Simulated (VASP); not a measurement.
# ZnCu2SnS4: U from linear response

Aim: the Hubbard U of ZnCu2SnS4 from the response of a shell to a shift of its potential. The start is a cell from a database of measured crystal structures.

Calculated with VASP 6.6.1; PBEsol, spin-polarised from an antiferromagnetic start; plane waves and PAW (Cu, Cu, Sn, Zn, S), in the first sound run; inputs show where later runs differ.

Report form: the programs' logs are mostly left out.

## 1. Starting point

Symmetry: I-4, No. 82, tetragonal system. The conventional cell has a = 5.434 Å, b = 5.434 Å, c = 10.850 Å, α = 90.00°, β = 90.00°, γ = 90.00°. Nearest to Cu lie 4 S at 2.33 Å. Nearest to Sn lie 4 S at 2.41 Å. Nearest to Zn lie 4 S at 2.33 Å. S has 1 Zn at 2.33 Å and 2 Cu at 2.33 Å and 1 Sn at 2.41 Å nearest. Farther neighbours and most contacts between anions are not listed.

## 2. Ground state

The shifted atom is typed as a species of its own, and density and orbitals are saved as the common start.

INCAR

```
SYSTEM = ZnCu2SnS4
PREC = Normal
ENCUT = 360
EDIFF = 1E-06
NELM = 150
ISMEAR = 0
SIGMA = 0.05
LREAL = .FALSE.
ALGO = Normal
GGA = PS
NBANDS = 40
ISPIN = 2
MAGMOM = 0.6 -0.6 0 0 0 0 0 0
LASPH = .TRUE.
LMAXMIX = 4
LORBIT = 11
LWAVE = .TRUE.
LCHARG = .TRUE.
KPAR = 2
AMIX = 0.2
BMIX = 1E-04
AMIX_MAG = 0.8
BMIX_MAG = 1E-04
```

POSCAR

```
ZnCu2SnS4
1.0
   -2.7171000000      2.7171000000      5.4248000000
    2.7171000000     -2.7171000000      5.4248000000
    2.7171000000      2.7171000000     -5.4248000000
Cu Cu Sn Zn S
1 1 1 1 4
Direct
    0.7500000000      0.2500000000      0.5000000000
    0.0000000000      0.0000000000      0.0000000000
    0.5000000000      0.5000000000      0.0000000000
    0.2500000000      0.7500000000      0.5000000000
    0.6279900000      0.6283900000      0.5128000000
    0.8848100000      0.3720100000      0.0004000000
    0.1155900000      0.1151900000      0.4872000000
    0.3716100000      0.8844100000      0.9996000000
```

KPOINTS

```
Automatic mesh
0
Gamma
4 4 4
0 0 0
```

Potentials, in the order of the species: Cu, Cu, Sn, Zn and S (PBE family, release 64).

The run is started by

```bash
$ mpirun -np 2 vasp_std
```

It took 72 s on 2 MPI ranks of Intel Xeon Platinum 8259CL at 2.50GHz (Skylake/Cascade Lake), shared host; peak memory 0.51 GiB; 2.1 min of CPU time.

The gap is read on the k-mesh alone, so it is an upper bound where the band edges lie off the mesh. The PAW data sets were made with PBE, which is usual practice but a small mismatch for other functionals. The data set Sn keeps the semicore shell frozen, which is cheaper and a little less accurate.

This step gave:

```
electronic cycles                               : 17
electrons                                       : 62
free energy (TOTEN)                             : -35.71 eV
Fermi energy                                    : 4.416 eV
labelled metallic, from the levels on this mesh : no
gap on the k-mesh                               : 0.2535 eV
least direct gap on the k-mesh                  : 0.2535 eV
```

The spin moment in the PAW sphere vanishes on all atoms.

Force by atom:

```tsv
atom	x (eV/Å)	y (eV/Å)	z (eV/Å)	size
Cu1	0.000	0.000	0.000	0.000
Cu2	0.000	0.000	0.000	0.000
Sn3	0.000	0.000	0.000	0.000
Zn4	0.000	0.000	0.000	0.000
S5	0.184	0.595	-0.231	0.664
S6	-0.595	0.184	0.231	0.664
S7	-0.184	-0.595	-0.231	0.664
S8	0.595	-0.184	0.231	0.664
```

The moments of the start collapsed, so the response belongs to a non-magnetic state; other starts were not tried.

## 3. Shifted potential, frozen density, alpha -0.2

This step: PBEsol, with a shift of one shell's potential, spin-polarised from an antiferromagnetic start; plane waves and PAW (Cu, Cu, Sn, Zn, S) (VASP 6.6.1).

With the density held, the shell's charge shows the bare response.

INCAR: that of step 2 with these lines changed.

```diff
@@ -16,4 +16,4 @@
 LORBIT = 11
-LWAVE = .TRUE.
-LCHARG = .TRUE.
+LWAVE = .FALSE.
+LCHARG = .FALSE.
 KPAR = 2
@@ -23 +23,7 @@
 BMIX_MAG = 1E-04
+LDAU = .TRUE.
+LDAUTYPE = 3
+LDAUL = 2 -1 -1 -1 -1
+LDAUU = -0.2 0 0 0 0
+LDAUJ = -0.2 0 0 0 0
+ICHARG = 11
```

POSCAR is that of step 2.

KPOINTS is that of step 2.

The run starts from files that an earlier step left in the folder.

The run is started by

```bash
$ mpirun -np 2 vasp_std
```

The job ended after 19 s (2 MPI ranks; peak memory 0.49 GiB).

This step gave:

- electronic cycles: 4
- free energy (TOTEN): -33.85 eV
- Fermi energy: 4.443 eV
- gap on the k-mesh: 0.2033 eV
- least direct gap on the k-mesh: 0.2033 eV

Energy at zero smearing: -33.85237 eV.

## 4. Shifted potential, relaxed density, alpha -0.2

With self-consistency the other electrons screen the shift.

INCAR: that of step 3 with these lines changed.

```diff
@@ -28,2 +28 @@
 LDAUJ = -0.2 0 0 0 0
-ICHARG = 11
```

POSCAR is that of step 3.

KPOINTS is that of step 3.

The run is started by

```bash
$ mpirun -np 2 vasp_std
```

Run time: 32 s. Hardware: 2 MPI ranks; peak memory 0.51 GiB.

This step gave:

| Item | Value |
| --- | --- |
| electronic cycles | 6 |
| Fermi energy | 4.428 eV |
| gap on the k-mesh | 0.2325 eV |
| least direct gap on the k-mesh | 0.2325 eV |

Force by atom:

```tsv
atom	x (eV/Å)	y (eV/Å)	z (eV/Å)	size
Cu1	0.000	0.000	0.000	0.000
Cu2	0.000	0.000	0.000	0.000
Sn3	0.000	0.000	0.000	0.000
Zn4	0.000	0.000	0.000	0.000
S5	0.183	0.602	-0.237	0.672
S6	-0.602	0.183	0.237	0.672
S7	-0.183	-0.602	-0.237	0.672
S8	0.602	-0.183	0.237	0.672
```

Energy at zero smearing: -33.85031 eV.

The run ends at a pressure of -1.45 GPa, with forces up to 0.67 eV/Å.

## 5. Shifted potential, frozen density, alpha -0.1

INCAR: that of step 4 with these lines changed.

```diff
@@ -26,3 +26,4 @@
 LDAUL = 2 -1 -1 -1 -1
-LDAUU = -0.2 0 0 0 0
-LDAUJ = -0.2 0 0 0 0
+LDAUU = -0.1 0 0 0 0
+LDAUJ = -0.1 0 0 0 0
+ICHARG = 11
```

POSCAR is that of step 4.

KPOINTS is that of step 4.

The run starts from files that an earlier step left in the folder.

The run is started by

```bash
$ mpirun -np 2 vasp_std
```

It took 17 s on 2 MPI ranks; peak memory 0.49 GiB.

Numbers from this step:

* electronic cycles: 4
* free energy (TOTEN): -34.78 eV
* Fermi energy: 4.429 eV
* gap on the k-mesh: 0.2291 eV
* least direct gap on the k-mesh: 0.2291 eV

Energy at zero smearing: -34.77780 eV.

## 6. Shifted potential, relaxed density, alpha -0.1

INCAR: that of step 5 with these lines changed.

```diff
@@ -28,2 +28 @@
 LDAUJ = -0.1 0 0 0 0
-ICHARG = 11
```

POSCAR is that of step 5.

KPOINTS is that of step 5.

The run is started by

```bash
$ mpirun -np 2 vasp_std
```

It took 27 s on 2 MPI ranks; peak memory 0.51 GiB.

This step gave:

| Item | Value |
| --- | --- |
| electronic cycles | 6 |
| Fermi energy | 4.422 eV |
| gap on the k-mesh | 0.2432 eV |
| least direct gap on the k-mesh | 0.2432 eV |

Force by atom:

```tsv
atom	x (eV/Å)	y (eV/Å)	z (eV/Å)	size
Cu1	0.000	0.000	0.000	0.000
Cu2	0.000	0.000	0.000	0.000
Sn3	0.000	0.000	0.000	0.000
Zn4	0.000	0.000	0.000	0.000
S5	0.184	0.598	-0.233	0.668
S6	-0.598	0.184	0.233	0.668
S7	-0.184	-0.598	-0.233	0.668
S8	0.598	-0.184	0.233	0.668
```

Energy at zero smearing: -34.77730 eV.

The run ends at a pressure of -1.45 GPa, with forces up to 0.67 eV/Å.

## 7. Shifted potential, frozen density, alpha 0.1

INCAR: that of step 6 with these lines changed.

```diff
@@ -26,3 +26,4 @@
 LDAUL = 2 -1 -1 -1 -1
-LDAUU = -0.1 0 0 0 0
-LDAUJ = -0.1 0 0 0 0
+LDAUU = 0.1 0 0 0 0
+LDAUJ = 0.1 0 0 0 0
+ICHARG = 11
```

POSCAR is that of step 6.

KPOINTS is that of step 6.

The run starts from files that an earlier step left in the folder.

The run is started by

```bash
$ mpirun -np 2 vasp_std
```

The job ended after 18 s (2 MPI ranks; peak memory 0.49 GiB).

Energy at zero smearing: -36.63417 eV.

## 8. Shifted potential, relaxed density, alpha 0.1

INCAR: that of step 7 with these lines changed.

```diff
@@ -28,2 +28 @@
 LDAUJ = 0.1 0 0 0 0
-ICHARG = 11
```

POSCAR is that of step 7.

KPOINTS is that of step 7.

The run is started by

```bash
$ mpirun -np 2 vasp_std
```

Run time: 26 s. Hardware: 2 MPI ranks; peak memory 0.51 GiB; 45 s of CPU time.

Energy at zero smearing: -36.63368 eV.

The run ends at a pressure of -1.52 GPa, with forces up to 0.66 eV/Å.

## 9. Shifted potential, frozen density, alpha 0.2

INCAR: that of step 8 with these lines changed.

```diff
@@ -26,3 +26,4 @@
 LDAUL = 2 -1 -1 -1 -1
-LDAUU = 0.1 0 0 0 0
-LDAUJ = 0.1 0 0 0 0
+LDAUU = 0.2 0 0 0 0
+LDAUJ = 0.2 0 0 0 0
+ICHARG = 11
```

POSCAR is that of step 8.

KPOINTS is that of step 8.

The run starts from files that an earlier step left in the folder.

The run is started by

```bash
$ mpirun -np 2 vasp_std
```

The job ended after 17 s (2 MPI ranks; peak memory 0.49 GiB).

Energy at zero smearing: -37.56495 eV.

## 10. Shifted potential, relaxed density, alpha 0.2

INCAR: that of step 9 with these lines changed.

```diff
@@ -28,2 +28 @@
 LDAUJ = 0.2 0 0 0 0
-ICHARG = 11
```

POSCAR is that of step 9.

KPOINTS is that of step 9.

The run is started by

```bash
$ mpirun -np 2 vasp_std
```

The job ended after 30 s (2 MPI ranks; peak memory 0.51 GiB).

Energy at zero smearing: -37.56306 eV.

The run ends at a pressure of -1.53 GPa, with forces up to 0.66 eV/Å.

## 11. Summary

This step: linear-response U, PBEsol; plane waves and PAW (VASP 6.6.1).

Derived from the runs above.

Numbers from this step:

* bare response: 0.1800 e/eV
* screened response: 0.08000 e/eV
* U from linear response: 6.944 eV

Change of the charge in the shell of the shifted atom, thousandths of an electron against potential shift:

```tsv
potential shift (eV)	frozen density (e)	relaxed density (e)
-0.200	-37	-16
-0.100	-18	-8
0.000	0	0
0.100	18	8
0.200	35	16
```

## 12. Outcome

```json
{
  "U from linear response": "6.94 eV",
  "bare response": "0.180 e/eV",
  "screened response": "0.0800 e/eV"
}
```

**Reading.** Linear response gives U = 6.9 eV for the d shell of Cu. The moments of the start collapsed, so this U belongs to a non-magnetic state, which need not be the crystal's. U = 1/χ − 1/χ₀, with χ the screened and χ₀ the bare slope of the shell's charge; in this program a positive shift raises the charge. The charges are printed to three decimals, which adds noise to both slopes. The value belongs to this projector sphere, magnetic state and cell; a small cell changes it, since the images are shifted too. The bare response exceeds the screened one, as it must for a positive U.

[Lines on the potential files, build, host, timing and source positions are cut from VASP's logs without a mark.]

[Logs are printed without paths, hosts, clocks, repeated set-up lines and the standing remarks that a program may print on its own settings, such as how far it seeks lower states.]

[Hosts, paths, dates, database ids (printed as entryN), source tags and the programs' standing remarks are cut or masked in the printed files.]

[In band tables of VASP the shares of atoms and orbitals are scaled to a sum of 1 inside the atoms' spheres.]

[Runs that stopped without an error message from VASP are left out.]
